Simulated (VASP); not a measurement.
# CaC2 (CaC2 (C2/m)) (C2/m) in VASP: single point with r2SCAN

Aim: the single point of CaC2 (CaC2 (C2/m)) with r2SCAN.

All numbers are computed with VASP 6.6.1; they aren't measurements. Logs are shortened: lines on timing, memory, paths and dates and some standing lists are left out, and cuts for length are marked.

**1. The cell of the first run**

Symmetry: C2/m, No. 12, monoclinic system. The conventional cell has a = 7.162 Å, b = 3.824 Å, c = 7.402 Å, α = 90.00°, β = 107.02°, γ = 90.00°. Ca (site symmetry m) has 9 C at 2.56 to 2.92 Å within 3.4 Å. C (site symmetry m) has 1 C at 1.25 Å within 1.7 Å. C (site symmetry m) has 1 C at 1.25 Å within 1.7 Å.

**2. Single point, r2SCAN**

POSCAR reads:

```
CaC2
1.0
    3.5809127482     -1.9120049213     -0.0002628834
    3.5809127482      1.9120049213     -0.0002628834
   -2.1659881262      0.0000000000      7.0781492105
Ca C
2 4
Direct
    0.7968976376      0.7968976376      0.7534260502
    0.2031023624      0.2031023624      0.2465739498
    0.0791737525      0.0791737525      0.5642340707
    0.9208262475      0.9208262475      0.4357659293
    0.4519675864      0.4519675864      0.0582277292
    0.5480324136      0.5480324136      0.9417722708
```

INCAR.step1 reads:

```
SYSTEM = CaC2
  ALGO = Normal
  EDIFF = 1E-4
  ENCUT = 520
  GGA = PE
  ISMEAR = 0
  LASPH = .TRUE.
  LCHARG = .FALSE.
  LREAL = .FALSE.
  LWAVE = .TRUE.
  NBANDS = 27
  NELM = 60
  PREC = Accurate
  SIGMA = 0.01
```

INCAR.step2 reads:

```
SYSTEM = CaC2
  ALGO = Normal
  EDIFF = 1E-6
  ENCUT = 520
  ISIF = 2
  ISMEAR = 0
  ISTART = 1
  LASPH = .TRUE.
  LCHARG = .TRUE.
  LELF = .TRUE.
  LMIXTAU = .TRUE.
  LREAL = .FALSE.
  LVHAR = .TRUE.
  LWAVE = .FALSE.
  METAGGA = R2SCAN
  NBANDS = 27
  NELM = 60
  PREC = Accurate
  SIGMA = 0.01
```

KPOINTS reads:

```
k-points
0
G
  8 8 4
  0 0 0
```

Potentials or basis: VASP PAW PBE potentials, release 64 (Ca_sv, C).

Started as:

```console
$ cat potpaw_PBE.64/Ca_sv/POTCAR potpaw_PBE.64/C/POTCAR > POTCAR
$ cp INCAR.step1 INCAR
$ mpirun -np 1 vasp_std > vasp.out
$ cp INCAR.step2 INCAR
$ mpirun -np 1 vasp_std > vasp.out
```

OUTCAR:

```text
SYSTEM = CaC2
   EDIFF = 1E-6
   ENCUT = 520
   ISIF = 2
   ISMEAR = 0
   ISTART = 1
   LASPH = .TRUE.
   LREAL = .FALSE.
   METAGGA = R2SCAN
   NELM = 60
   PREC = Accurate

 ion  position               nearest neighbor table
   1  0.797  0.797  0.753-   6 2.56   3 2.60   3 2.60
   2  0.203  0.203  0.247-   5 2.56   4 2.60   4 2.60
   3  0.079  0.079  0.564-   4 1.25   1 2.60   1 2.60
   4  0.921  0.921  0.436-   3 1.25   2 2.60   2 2.60
   5  0.452  0.452  0.058-   6 1.25   2 2.56
   6  0.548  0.548  0.942-   5 1.25   1 2.56

  LATTYP: Found a base centered monoclinic cell.
 ALAT       =     7.1618255157
 B/A-ratio  =     0.5339434526
 C/A-ratio  =     1.0335551488
 COS(beta)  =    -0.2926866103

  Lattice vectors:

 A1 = (   3.5809127482,  -1.9120049213,  -0.0002628834)
 A2 = (   3.5809127482,   1.9120049213,  -0.0002628834)
 A3 = (  -2.1659881262,   0.0000000000,   7.0781492105)

Analysis of symmetry for initial positions (statically):
=====================================================================
 Subroutine PRICEL returns:
 Original cell was already a primitive cell.

 Routine SETGRP: Setting up the symmetry group for a
 base centered monoclinic supercell.

 Subroutine GETGRP returns: Found  4 space group operations
 (whereof  4 operations were pure point group operations)
 out of a pool of  4 trial point group operations.

The static configuration has the point symmetry C_2h.

Analysis of symmetry for dynamics (positions and initial velocities):
=====================================================================
 Subroutine PRICEL returns:
 Original cell was already a primitive cell.

 Routine SETGRP: Setting up the symmetry group for a
 base centered monoclinic supercell.

 Subroutine GETGRP returns: Found  4 space group operations
 (whereof  4 operations were pure point group operations)
 out of a pool of  4 trial point group operations.

The dynamic configuration has the point symmetry C_2h.

 Subroutine INISYM returns: Found  4 space group operations
 (whereof  4 operations are pure point group operations),
 and found     1 'primitive' translations

----------------------------------------------------------------------------------------

                                     Primitive cell

  volume of cell :      96.9221

  direct lattice vectors                    reciprocal lattice vectors
     3.580912748 -1.912004921 -0.000262883     0.139632342 -0.261505603  0.042728966
     3.580912748  1.912004921 -0.000262883     0.139632342  0.261505603  0.042728966
    -2.165988126  0.000000000  7.078149211     0.000010372  0.000000000  0.141283044

  length of vectors
     4.059396384  4.059396384  7.402141637     0.299513165  0.299513165  0.141283044

  position of ions in fractional coordinates (direct lattice)
     0.796897638  0.796897638  0.753426050
     0.203102362  0.203102362  0.246573950
     0.079173752  0.079173752  0.564234071
     0.920826248  0.920826248  0.435765929
     0.451967586  0.451967586  0.058227729
     0.548032414  0.548032414  0.941772271

  ion indices of the primitive-cell ions
   primitive index   ion index
                 1           1
                 2           2
                 3           3
                 4           4
                 5           5
                 6           6

----------------------------------------------------------------------------------------

 KPOINTS: k-points

Automatic generation of k-mesh.
 Grid dimensions read from file:
 generate k-points for:    8    8    4

 Generating k-lattice:

  Cartesian coordinates                     Fractional coordinates (reciprocal lattice)
     0.017454043 -0.032688200  0.005341121     0.125000000 -0.000000000  0.000000000
     0.017454043  0.032688200  0.005341121    -0.000000000  0.125000000  0.000000000
     0.000002593  0.000000000  0.035320761    -0.000000000 -0.000000000  0.250000000

  Length of vectors
     0.037439146  0.037439146  0.035320761

  Shift w.r.t. Gamma in fractional coordinates (k-lattice)
     0.000000000  0.000000000  0.000000000

 Subroutine IBZKPT returns following result:
 ===========================================

 Found     78 irreducible k-points:

 Following reciprocal coordinates:
            Coordinates               Weight
  0.000000  0.000000  0.000000      1.000000
  0.125000  0.000000  0.000000      4.000000
  0.250000  0.000000  0.000000      4.000000
  0.375000 -0.000000 -0.000000      4.000000
  0.500000  0.000000  0.000000      2.000000
  0.125000  0.125000  0.000000      2.000000
[... 16 lines left out ...]
  0.125000 -0.000000  0.250000      4.000000
  0.250000 -0.000000  0.250000      4.000000
 [... further k-points ...]
   k-points           NKPTS =     78   k-points in BZ     NKDIM =     78   number of bands    NBANDS=     27
   number of dos      NEDOS =    301   number of ions     NIONS =      6
   total plane-waves  NPLWV =  50400
   dimension x,y,z NGX =    30 NGY =   30 NGZ =   56
   dimension x,y,z NGXF=    60 NGYF=   60 NGZF=  112
   ions per type =               2   4
   NGX,Y,Z   is equivalent  to a cutoff of  12.29, 12.29, 12.58 a.u.
   NGXF,Y,Z  is equivalent  to a cutoff of  24.57, 24.57, 25.15 a.u.
 SYSTEM =  CaC2
   PREC   = accura    normal or accurate (medium, high low for compatibility)
   ISTART =      1    job   : 0-new  1-cont  2-samecut
   ICHARG =      0    charge: 1-file 2-atom 10-const
   ISPIN  =      1    spin polarized calculation?
   LNONCOLLINEAR =      F non collinear calculations
   LSORBIT =      F    spin-orbit coupling
   LASPH  =      T    aspherical Exc in radial PAW
   ENCUT  =  520.0 eV  38.22 Ry    6.18 a.u.   7.55  7.55 13.76*2*pi/ulx,y,z
   NELM   =     60;   NELMIN=  2; NELMDL=  0     # of ELM steps
   EDIFF  = 0.1E-05   stopping-criterion for ELM
   LREAL  =      F    real-space projection
   EDIFFG = 0.1E-04   stopping-criterion for IOM
   NSW    =      0    number of steps for IOM
   IBRION =     -1    ionic relax: 0-MD 1-quasi-New 2-CG
   NFREE  =      0    steps in history (QN), initial steepest desc. (CG)
   ISIF   =      2    stress and relaxation
   ISYM   =      2    0-nonsym 1-usesym 2-fastsym
   POTIM  = 0.5000    time-step for ionic-motion
   TEBEG  =    0.0;   TEEND  =   0.0 temperature during run
   PSTRESS=    0.0 pullay stress
   NELECT =      36.0000    total number of electrons
   NUPDOWN=      -1.0000    fix difference up-down
   EMIN   =  10.00;   EMAX   =-10.00  energy-range for DOS
   EFERMI =   0.00;   METHOD = LEGACY
   ISMEAR =     0;   SIGMA  =   0.01  broadening in eV -4-tet -1-fermi 0-gaus
   EFERMI_NEDOS =   21; number of points for ismear=-14 and -15
   IALGO  =     38    algorithm
   IMIX   =      4    mixing-type and parameters
     AMIX     =   0.40;   BMIX     =  1.00
     AMIX_MAG =   1.60;   BMIX_MAG =  1.00
  volume/ion in A,a.u.               =      16.15       109.01
  Fermi-wavevector in a.u.,A,eV,Ry     =   1.176797  2.223823 18.842034  1.384850
  Thomas-Fermi vector in A             =   2.313154
   LORBIT       =      0    0 simple, 1 ext, 2 COOP (PROOUT), +10 PAW based schemes
   METAGGA = R2SCAN    functional components
   LHFCALC =     F    Hartree Fock is set to
   AEXX    =    0.0000 exact exchange contribution
   IVDW    =     0    specifies the selected vdW correction
   LEPSILON=     F    determine dielectric tensor
   LRPA    =     F    only Hartree local field effects (RPA)
 non-spin polarized calculation
 Gauss-broadening in eV      SIGMA  =   0.01
  energy-cutoff  :      520.00
  volume of cell :       96.92
 maximum number of plane-waves:      2632
   NGX = 15   NGY = 15   NGZ = 27

 number of electron      36.0000001 magnetization

 Free energy of the ion-electron system (eV)
  ---------------------------------------------------
  ext. energy  EPLUGINS =         0.00000000
  ---------------------------------------------------
  free energy    TOTEN  =       -54.67419163 eV

  energy without entropy =      -54.67419163  energy(sigma->0) =      -54.67419163

 E-fermi :   0.7541     XC(G=0):  -9.8515

 val. band max:        0.6027084418   @ k =  -0.3750  -0.3750   0.2500
 cond. band min:       3.2313410560   @ k =   0.5000  -0.0000   0.5000
 fundamental gap:      2.6286326142
 Fermi energy:         0.7541204005

 k-point     1 :       0.0000    0.0000    0.0000
  band No.  band energies     occupation
      1     -39.3198      2.00000
      2     -39.3127      2.00000
      3     -19.5981      2.00000
      4     -19.4646      2.00000
      5     -19.4050      2.00000
      6     -19.3972      2.00000
[... 19 lines left out ...]
     26       8.0776      0.00000
     27       8.2419      0.00000

 k-point     2 :       0.1250    0.0000    0.0000
  band No.  band energies     occupation
      1     -39.3180      2.00000
      2     -39.3115      2.00000
      3     -19.5864      2.00000
      4     -19.4660      2.00000
      5     -19.4194      2.00000
      6     -19.4165      2.00000
[... 19 lines left out ...]
     26       7.9484      0.00000
     27       8.5427      0.00000

 k-point     3 :       0.2500    0.0000    0.0000
  band No.  band energies     occupation
      1     -39.3137      2.00000
      2     -39.3085      2.00000
      3     -19.5575      2.00000
      4     -19.4839      2.00000
      5     -19.4686      2.00000
      6     -19.4589      2.00000
[... 19 lines left out ...]
     26       8.3768      0.00000
     27       8.9214      0.00000

 k-point     4 :       0.3750   -0.0000   -0.0000
  band No.  band energies     occupation
      1     -39.3091      2.00000
      2     -39.3058      2.00000
      3     -19.5349      2.00000
      4     -19.5266      2.00000
      5     -19.5181      2.00000
      6     -19.4674      2.00000
[... 19 lines left out ...]
     26       8.6808      0.00000
     27       8.9546      0.00000
[... 516 lines left out ...]
      4     -19.4834      2.00000
      5     -19.4036      2.00000
      6     -19.3990      2.00000
[... 19 lines left out ...]
     26       7.9006      0.00000
     27       8.6657      0.00000

 k-point    23 :       0.1250   -0.0000    0.2500
  band No.  band energies     occupation
      1     -39.3167      2.00000
      2     -39.3127      2.00000
      3     -19.5627      2.00000
      4     -19.4920      2.00000
      5     -19.4246      2.00000
      6     -19.4113      2.00000
[... 19 lines left out ...]
     26       8.0914      0.00000
     27       8.5075      0.00000

 k-point    24 :       0.2500   -0.0000    0.2500
  band No.  band energies     occupation
      1     -39.3124      2.00000
      2     -39.3098      2.00000
      3     -19.5388      2.00000
      4     -19.5030      2.00000
      5     -19.4772      2.00000
      6     -19.4510      2.00000
[... 19 lines left out ...]
     26       8.4933      0.00000
     27       8.7615      0.00000

 [... further k-points ...]

------------------------ aborting loop because EDIFF is reached ----------------------------------------

  FORCE on cell =-STRESS in cart. coord.  units (eV):
  Direction    XX          YY          ZZ          XY          YZ          ZX
  --------------------------------------------------------------------------------------
  -------------------------------------------------------------------------------------
  Total        0.4264634      0.1589497      0.3625742      0.0000000      0.0000000     -0.0216235
  in kB        7.0496847      2.6275296      5.9935596      0.0000000      0.0000000     -0.3574488
  external PRESSURE =       5.2235913 kB  Pullay stress =       0.0000000 kB

 VOLUME and BASIS-vectors are now :
 -----------------------------------------------------------------------------
  energy-cutoff  :      520.00
  volume of cell :       96.92
      direct lattice vectors                 reciprocal lattice vectors
     3.580912748 -1.912004921 -0.000262883     0.139632342 -0.261505603  0.042728966
     3.580912748  1.912004921 -0.000262883     0.139632342  0.261505603  0.042728966
    -2.165988126  0.000000000  7.078149211     0.000010372  0.000000000  0.141283044

 POSITION                                       TOTAL-FORCE (eV/Angst)
 -----------------------------------------------------------------------------------
      4.07533      0.00000      5.33244         0.009604      0.000000      0.000228
      0.92051      0.00000      1.74518        -0.009604      0.000000     -0.000228
     -0.65510      0.00000      3.99369         0.111293      0.000000      0.117300
      5.65093      0.00000      3.08393        -0.111293      0.000000     -0.117300
      3.11079      0.00000      0.41191        -0.122309      0.000000      0.102746
      1.88504      0.00000      6.66572         0.122309      0.000000     -0.102746
 -----------------------------------------------------------------------------------
    total drift:                                0.000000     -0.000000     -0.000000

  FREE ENERGIE OF THE ION-ELECTRON SYSTEM (eV)
  ---------------------------------------------------
  free  energy   TOTEN  =       -54.6741916255 eV

  energy  without entropy=      -54.6741916255  energy(sigma->0) =      -54.67419163
```

Wall time 5.4 min (1 thread of Intel Xeon 6975P-C (Granite Rapids), shared host); peak memory 0.35 GiB.

Results:

```
Free energy            : -54.6742 eV
Pressure               : 0.5 GPa
Largest force          : 0.162 eV/Å
Band gap on the k mesh : 2.63 eV, indirect (least direct gap 3.12 eV)
```

Forces in eV/Å, atoms in the order of the input:
```
Ca   0.010  0.000  0.000
Ca  -0.010  0.000  0.000
C    0.111  0.000  0.117
C   -0.111  0.000 -0.117
C   -0.122  0.000  0.103
C    0.122  0.000 -0.103
```

Caveat: the PAW data sets were made with another functional, which shifts forces and pressure a little. r2SCAN opens gaps a little over a GGA but as a rule still falls short of measured ones.
